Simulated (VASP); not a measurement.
# Sr3Hg (Pm-3m) in VASP: notebook

The runs below take Sr3Hg through single point, with PBEsol.

Everything below comes from runs of VASP 6.6.1. Logs are shortened: lines on timing, memory, paths and dates and some standing lists are left out, and cuts for length are marked.

**1. The structure**

Symmetry: Pm-3m, No. 221, cubic system. The conventional cell has a = 5.513 Å, b = 5.513 Å, c = 5.513 Å, α = 90.00°, β = 90.00°, γ = 90.00°. Sr (site symmetry 4/mmm) has 8 Sr at 3.90 Å and 4 Hg at 3.90 Å as nearest neighbours. Around Hg (site symmetry m-3m) lie 12 Sr at 3.90 Å.

The cell comes from a database or a generator and needn't be the stable form of this composition.

**2. Single point, PBEsol**

INCAR reads:

```
SYSTEM = Sr3Hg
PREC     = Accurate       ! precision mode
ENCUT    = 520            ! plane-wave cutoff, eV
EDIFF    = 1E-6           ! SCF threshold, eV
ISMEAR   = -1             ! smearing method
SIGMA    = 0.05           ! smearing width, eV
LREAL    = .FALSE.        ! projectors in reciprocal space
LASPH    = .TRUE.         ! aspherical terms in the spheres
NELM     = 80             ! most SCF steps
ALGO     = Normal         ! electronic algorithm
ISIF     = 2              ! what is computed and relaxed
LWAVE    = .FALSE.        ! write WAVECAR
LCHARG   = .FALSE.        ! write CHGCAR
GGA      = PS             ! functional
NBANDS   = 29             ! bands
```

KPOINTS reads:

```
Automatic mesh
0
G
  2 2 2
  0 0 0
```

POSCAR reads:

```
Sr3Hg
1.0
    5.5130000000      0.0000000000      0.0000000000
    0.0000000000      5.5130000000      0.0000000000
    0.0000000000      0.0000000000      5.5130000000
Sr Hg
3 1
Direct
    0.5000000000      0.5000000000      0.0000000000
    0.0000000000      0.5000000000      0.5000000000
    0.5000000000      0.0000000000      0.5000000000
    0.0000000000      0.0000000000      0.0000000000
```

Potentials or basis: VASP PAW PBE potentials, release 64 (Sr_sv, Hg).

Launch:

```
cat potpaw_PBE.64/Sr_sv/POTCAR potpaw_PBE.64/Hg/POTCAR > POTCAR
mpirun -np 1 vasp_std > vasp.out
```

OUTCAR:

```text
SYSTEM = Sr3Hg
   PREC = Accurate
   ENCUT = 520
   EDIFF = 1E-6
   ISMEAR = -1
   LREAL = .FALSE.
   LASPH = .TRUE.
   NELM = 80
   ISIF = 2
   GGA = PS

 ion  position               nearest neighbor table
   1  0.500  0.500  0.000-   2 3.90   3 3.90   4 3.90   2 3.90   3 3.90   3 3.90   4 3.90   3 3.90
                             2 3.90   4 3.90   2 3.90   4 3.90
   2  0.000  0.500  0.500-   1 3.90   3 3.90   4 3.90   1 3.90   4 3.90   3 3.90   4 3.90   4 3.90
                             1 3.90   3 3.90   1 3.90   3 3.90
   3  0.500  0.000  0.500-   1 3.90   2 3.90   4 3.90   1 3.90   4 3.90   1 3.90   2 3.90   1 3.90
                             2 3.90   4 3.90   4 3.90   2 3.90
   4  0.000  0.000  0.000-   1 3.90   2 3.90   3 3.90   2 3.90   3 3.90   1 3.90   2 3.90   2 3.90
                             1 3.90   3 3.90   3 3.90   1 3.90

  LATTYP: Found a simple cubic cell.
 ALAT       =     5.5130000000

  Lattice vectors:

 A1 = (   5.5130000000,   0.0000000000,   0.0000000000)
 A2 = (   0.0000000000,   5.5130000000,   0.0000000000)
 A3 = (   0.0000000000,   0.0000000000,   5.5130000000)

Analysis of symmetry for initial positions (statically):
=====================================================================
 Subroutine PRICEL returns:
 Original cell was already a primitive cell.

 Routine SETGRP: Setting up the symmetry group for a
 simple cubic supercell.

 Subroutine GETGRP returns: Found 48 space group operations
 (whereof 48 operations were pure point group operations)
 out of a pool of 48 trial point group operations.

The static configuration has the point symmetry O_h .

Analysis of symmetry for dynamics (positions and initial velocities):
=====================================================================
 Subroutine PRICEL returns:
 Original cell was already a primitive cell.

 Routine SETGRP: Setting up the symmetry group for a
 simple cubic supercell.

 Subroutine GETGRP returns: Found 48 space group operations
 (whereof 48 operations were pure point group operations)
 out of a pool of 48 trial point group operations.

The dynamic configuration has the point symmetry O_h .

 Subroutine INISYM returns: Found 48 space group operations
 (whereof 48 operations are pure point group operations),
 and found     1 'primitive' translations

----------------------------------------------------------------------------------------

                                     Primitive cell

  volume of cell :     167.5575

  direct lattice vectors                    reciprocal lattice vectors
     5.513000000  0.000000000  0.000000000     0.181389443  0.000000000  0.000000000
     0.000000000  5.513000000  0.000000000     0.000000000  0.181389443  0.000000000
     0.000000000  0.000000000  5.513000000     0.000000000  0.000000000  0.181389443

  length of vectors
     5.513000000  5.513000000  5.513000000     0.181389443  0.181389443  0.181389443

  position of ions in fractional coordinates (direct lattice)
     0.500000000  0.500000000  0.000000000
     0.000000000  0.500000000  0.500000000
     0.500000000  0.000000000  0.500000000
     0.000000000  0.000000000  0.000000000

  ion indices of the primitive-cell ions
   primitive index   ion index
                 1           1
                 2           2
                 3           3
                 4           4

----------------------------------------------------------------------------------------

 KPOINTS: Automatic mesh

Automatic generation of k-mesh.
 Grid dimensions read from file:
 generate k-points for:    2    2    2

 Generating k-lattice:

  Cartesian coordinates                     Fractional coordinates (reciprocal lattice)
     0.090694722  0.000000000  0.000000000     0.500000000  0.000000000  0.000000000
     0.000000000  0.090694722  0.000000000     0.000000000  0.500000000  0.000000000
     0.000000000  0.000000000  0.090694722     0.000000000  0.000000000  0.500000000

  Length of vectors
     0.090694722  0.090694722  0.090694722

  Shift w.r.t. Gamma in fractional coordinates (k-lattice)
     0.000000000  0.000000000  0.000000000

 Subroutine IBZKPT returns following result:
 ===========================================

 Found      4 irreducible k-points:

 Following reciprocal coordinates:
            Coordinates               Weight
  0.000000  0.000000  0.000000      1.000000
  0.500000  0.000000  0.000000      3.000000
  0.500000  0.500000  0.000000      3.000000
  0.500000  0.500000  0.500000      1.000000
   k-points           NKPTS =      4   k-points in BZ     NKDIM =      4   number of bands    NBANDS=     29
   number of dos      NEDOS =    301   number of ions     NIONS =      4
   total plane-waves  NPLWV =  74088
   dimension x,y,z NGX =    42 NGY =   42 NGZ =   42
   dimension x,y,z NGXF=    84 NGYF=   84 NGZF=   84
   ions per type =               3   1
   NGX,Y,Z   is equivalent  to a cutoff of  12.67, 12.67, 12.67 a.u.
   NGXF,Y,Z  is equivalent  to a cutoff of  25.33, 25.33, 25.33 a.u.
 SYSTEM =  Sr3Hg
   PREC   = accura    normal or accurate (medium, high low for compatibility)
   ISTART =      0    job   : 0-new  1-cont  2-samecut
   ICHARG =      2    charge: 1-file 2-atom 10-const
   ISPIN  =      1    spin polarized calculation?
   LNONCOLLINEAR =      F non collinear calculations
   LSORBIT =      F    spin-orbit coupling
   LASPH  =      T    aspherical Exc in radial PAW
   ENCUT  =  520.0 eV  38.22 Ry    6.18 a.u.  10.25 10.25 10.25*2*pi/ulx,y,z
   NELM   =     80;   NELMIN=  2; NELMDL= -5     # of ELM steps
   EDIFF  = 0.1E-05   stopping-criterion for ELM
   LREAL  =      F    real-space projection
   EDIFFG = 0.1E-04   stopping-criterion for IOM
   NSW    =      0    number of steps for IOM
   IBRION =     -1    ionic relax: 0-MD 1-quasi-New 2-CG
   NFREE  =      0    steps in history (QN), initial steepest desc. (CG)
   ISIF   =      2    stress and relaxation
   ISYM   =      2    0-nonsym 1-usesym 2-fastsym
   POTIM  = 0.5000    time-step for ionic-motion
   TEBEG  =    0.0;   TEEND  =   0.0 temperature during run
   PSTRESS=    0.0 pullay stress
   NELECT =      42.0000    total number of electrons
   NUPDOWN=      -1.0000    fix difference up-down
   EMIN   =  10.00;   EMAX   =-10.00  energy-range for DOS
   EFERMI =   0.00;   METHOD = LEGACY
   ISMEAR =    -1;   SIGMA  =   0.05  broadening in eV -4-tet -1-fermi 0-gaus
   EFERMI_NEDOS =   21; number of points for ismear=-14 and -15
   IALGO  =     38    algorithm
   IMIX   =      4    mixing-type and parameters
     AMIX     =   0.40;   BMIX     =  1.00
     AMIX_MAG =   1.60;   BMIX_MAG =  1.00
  volume/ion in A,a.u.               =      41.89       282.68
  Fermi-wavevector in a.u.,A,eV,Ry     =   1.032214  1.950602 14.496554  1.065467
  Thomas-Fermi vector in A             =   2.166401
   LORBIT       =      0    0 simple, 1 ext, 2 COOP (PROOUT), +10 PAW based schemes
   GGA     = PS    functional components
   LHFCALC =     F    Hartree Fock is set to
   AEXX    =    0.0000 exact exchange contribution
   IVDW    =     0    specifies the selected vdW correction
   LEPSILON=     F    determine dielectric tensor
   LRPA    =     F    only Hartree local field effects (RPA)
 non-spin polarized calculation
  energy-cutoff  :      520.00
  volume of cell :      167.56
 maximum number of plane-waves:      4632
 NGX is ok and might be reduce to    42
   NGX = 21   NGY = 21   NGZ = 21

 number of electron      42.0000002 magnetization

 Free energy of the ion-electron system (eV)
  ---------------------------------------------------
  ext. energy  EPLUGINS =         0.00000000
  ---------------------------------------------------
  free energy    TOTEN  =        -6.50613146 eV

  energy without entropy =       -6.44682577  energy(sigma->0) =       -6.47647861

 E-fermi :   2.0853     XC(G=0):  -8.3214

 val. band max:        1.7948175309   @ k =   0.5000   0.5000   0.5000
 cond. band min:       2.1092254537   @ k =   0.5000   0.5000   0.0000
 fundamental gap:      0.3144079228
 Fermi energy:         2.0852766528

 k-point     1 :       0.0000    0.0000    0.0000
  band No.  band energies     occupation
      1     -34.2976      2.00000
      2     -34.2504      2.00000
      3     -34.2504      2.00000
      4     -16.4595      2.00000
      5     -16.4595      2.00000
      6     -16.4595      2.00000
      7     -16.2810      2.00000
      8     -16.2810      2.00000
      9     -16.2810      2.00000
     10     -16.1305      2.00000
     11     -16.1305      2.00000
     12     -16.1305      2.00000
     13      -4.9026      2.00000
     14      -4.9026      2.00000
     15      -4.8902      2.00000
     16      -4.8902      2.00000
     17      -4.8902      2.00000
     18      -3.4840      2.00000
     19       0.2208      2.00000
     20       2.2441      0.08011
     21       2.2441      0.08011
     22       2.8380      0.00000
     23       2.8380      0.00000
     24       2.8380      0.00000
     25       2.9606      0.00000
     26       2.9606      0.00000
     27       2.9606      0.00000
     28       4.3599      0.00000
     29       5.7609      0.00000

 k-point     2 :       0.5000    0.0000    0.0000
  band No.  band energies     occupation
      1     -34.2818      2.00000
      2     -34.2661      2.00000
      3     -34.2503      2.00000
      4     -16.3980      2.00000
      5     -16.3980      2.00000
      6     -16.3485      2.00000
      7     -16.3105      2.00000
      8     -16.3105      2.00000
      9     -16.2879      2.00000
     10     -16.2633      2.00000
     11     -16.1656      2.00000
     12     -16.1656      2.00000
     13      -4.8869      2.00000
     14      -4.8838      2.00000
     15      -4.8755      2.00000
     16      -4.8755      2.00000
     17      -4.8627      2.00000
     18      -2.7955      2.00000
     19      -0.6208      2.00000
     20       1.7412      1.99795
     21       2.1800      0.26149
     22       2.1800      0.26149
     23       3.1088      0.00000
     24       3.3125      0.00000
     25       3.3468      0.00000
     26       3.7033      0.00000
     27       3.7033      0.00000
     28       4.3956      0.00000
     29       4.9504      0.00000

 k-point     3 :       0.5000    0.5000    0.0000
  band No.  band energies     occupation
      1     -34.2660      2.00000
      2     -34.2659      2.00000
      3     -34.2659      2.00000
      4     -16.4563      2.00000
      5     -16.4035      2.00000
      6     -16.3169      2.00000
      7     -16.3169      2.00000
      8     -16.3104      2.00000
      9     -16.3104      2.00000
     10     -16.2561      2.00000
     11     -16.1749      2.00000
     12     -16.1174      2.00000
     13      -4.9045      2.00000
     14      -4.8756      2.00000
     15      -4.8756      2.00000
     16      -4.8686      2.00000
     17      -4.8348      2.00000
     18      -2.4805      2.00000
     19       0.4095      2.00000
     20       0.4095      2.00000
     21       1.2997      2.00000
     22       2.1092      0.76499
     23       3.0780      0.00000
     24       3.2727      0.00000
     25       3.2727      0.00000
     26       4.0412      0.00000
     27       4.0412      0.00000
     28       4.6349      0.00000
     29       5.2080      0.00000

 k-point     4 :       0.5000    0.5000    0.5000
  band No.  band energies     occupation
      1     -34.2658      2.00000
      2     -34.2658      2.00000
      3     -34.2658      2.00000
      4     -16.5392      2.00000
      5     -16.4538      2.00000
      6     -16.4538      2.00000
      7     -16.4538      2.00000
      8     -16.1744      2.00000
      9     -16.1744      2.00000
     10     -16.1744      2.00000
     11     -16.1169      2.00000
     12     -16.1169      2.00000
     13      -4.9094      2.00000
     14      -4.9094      2.00000
     15      -4.9094      2.00000
     16      -4.8415      2.00000
     17      -4.8415      2.00000
     18      -2.5304      2.00000
     19       1.4683      1.99999
     20       1.4683      1.99999
     21       1.4683      1.99999
     22       1.7948      1.99402
     23       1.7948      1.99402
     24       1.7948      1.99402
     25       2.7520      0.00000
     26       4.4520      0.00000
     27       4.4520      0.00000
     28       4.4520      0.00000
     29       5.3944      0.00000

------------------------ aborting loop because EDIFF is reached ----------------------------------------

  FORCE on cell =-STRESS in cart. coord.  units (eV):
  Direction    XX          YY          ZZ          XY          YZ          ZX
  --------------------------------------------------------------------------------------
  -------------------------------------------------------------------------------------
  Total       -1.2320050     -1.2320050     -1.2320050      0.0000000      0.0000000     -0.0000000
  in kB      -11.7803739    -11.7803739    -11.7803739      0.0000000      0.0000000     -0.0000000
  external PRESSURE =     -11.7803739 kB  Pullay stress =       0.0000000 kB

 VOLUME and BASIS-vectors are now :
 -----------------------------------------------------------------------------
  energy-cutoff  :      520.00
  volume of cell :      167.56
      direct lattice vectors                 reciprocal lattice vectors
     5.513000000  0.000000000  0.000000000     0.181389443  0.000000000  0.000000000
     0.000000000  5.513000000  0.000000000     0.000000000  0.181389443  0.000000000
     0.000000000  0.000000000  5.513000000     0.000000000  0.000000000  0.181389443

 POSITION                                       TOTAL-FORCE (eV/Angst)
 -----------------------------------------------------------------------------------
      2.75650      2.75650      0.00000         0.000000      0.000000      0.000000
      0.00000      2.75650      2.75650         0.000000      0.000000      0.000000
      2.75650      0.00000      2.75650         0.000000      0.000000      0.000000
      0.00000      0.00000      0.00000         0.000000      0.000000      0.000000
 -----------------------------------------------------------------------------------
    total drift:                                0.000000     -0.000000     -0.000000

  FREE ENERGIE OF THE ION-ELECTRON SYSTEM (eV)
  ---------------------------------------------------
  free  energy   TOTEN  =        -6.5061314583 eV

  energy  without entropy=       -6.4468257663  energy(sigma->0) =       -6.47647861
```

Run time: 15 s. Hardware: 1 thread of Intel Xeon Platinum 8488C (Sapphire Rapids), shared host; peak memory 0.24 GiB.

What came out:

```yaml
Free_energy: -6.5061 eV
Pressure: -1.2 GPa
Band_gap_on_the_k_mesh: none (metal or under the smearing width)
```

Levels at points of the mesh, in eV from the Fermi level:
```csv
k point,band 18,band 19,band 20,band 21,band 22,band 23
"(0.00, 0.00, 0.00)",-5.57,-1.86,0.16,0.16,0.75,0.75
"(0.50, 0.00, 0.00)",-4.88,-2.71,-0.34,0.09,0.09,1.02
"(0.50, 0.50, 0.00)",-4.57,-1.68,-1.68,-0.79,0.02,0.99
"(0.50, 0.50, 0.50)",-4.62,-0.62,-0.62,-0.62,-0.29,-0.29
```

Caveat: the k mesh is coarse (spacing up to 0.57 Å⁻¹), so the values aren't converged; the PAW data sets were made with another functional, which shifts forces and pressure a little.

(Continued in part 2 of 2.)
